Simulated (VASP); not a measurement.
Wanted: the native input for a VASP 6.6.1 run.

| Property | Result |
| --- | --- |
| Task | single point |
| Functional | PBEsol |
| Potentials or basis | VASP PAW PBE potentials, release 64 (Cu, Ni, N) |
| Cutoff | 520 eV |
| k mesh | 7 × 7 × 7 |
| Occupations | gaussian, width 0.05 eV |
| Spin | collinear spin, ferromagnetic start |
| Starting moments | [0.0, 1.0, 1.0, 1.0, 0.0] μB |
| Hubbard terms | Cu d U = 3.0 eV |
| Dipole correction | no |
| Further INCAR settings | ALGO = Normal; EDIFF = 1e-07; NBANDS = 35 |

The structure of CuNi3N lies in POSCAR:

```
CuNi3N
1.0
    3.7021274600      0.0000000000      0.0000000000
    0.0000000000      3.7021274600      0.0000000000
    0.0000000000      0.0000000000      3.7021274600
Cu Ni N
1 3 1
Direct
    0.0000000000      0.0000000000      0.0000000000
    0.0000000000      0.5000000000      0.5000000000
    0.5000000000      0.5000000000      0.0000000000
    0.5000000000      0.0000000000      0.5000000000
    0.5000000000      0.5000000000      0.5000000000
```

One way to write it, as run:

INCAR

```
ALGO = Normal ; EDIFF = 1E-7
ENCUT = 520 ; GGA = PS
ISIF = 2 ; ISMEAR = 0
ISPIN = 2 ; LASPH = T
LCHARG = F ; LDAU = T
LDAUJ = 0 0 0 ; LDAUL = 2 -1 -1
LDAUPRINT = 1 ; LDAUTYPE = 2
LDAUU = 3 0 0 ; LMAXMIX = 4
LORBIT = 11 ; LREAL = F
LWAVE = F ; MAGMOM = 0 1 1 1 0
NBANDS = 35 ; NELM = 150
PREC = Accurate ; SIGMA = 0.05
```

KPOINTS

```
k-points
0
Gamma
  7 7 7
```

Potentials or basis: VASP PAW PBE potentials, release 64 (Cu, Ni, N).

Run with:

```console
$ cat potpaw_PBE.64/Cu/POTCAR potpaw_PBE.64/Ni/POTCAR potpaw_PBE.64/N/POTCAR > POTCAR
$ mpirun -np 1 vasp_std > vasp.out
```

Results of the run:

```json
{
 "Pressure": "-3.1 GPa",
 "Net moment": "0.32 μB per cell",
 "Site moments": "Cu -0.00; Ni +0.10; N +0.03 μB",
 "Valence electrons inside the program's atomic spheres": "Cu 10.04; Ni 9.50; N 3.74"
}
```

Caveat: the PAW data sets were made with another functional, which shifts forces and pressure a little.

It took 72 s on 1 thread of Intel(R) Xeon(R) Platinum 8488C (Sapphire Rapids), with other jobs on the host, peak memory 0.21 GiB.
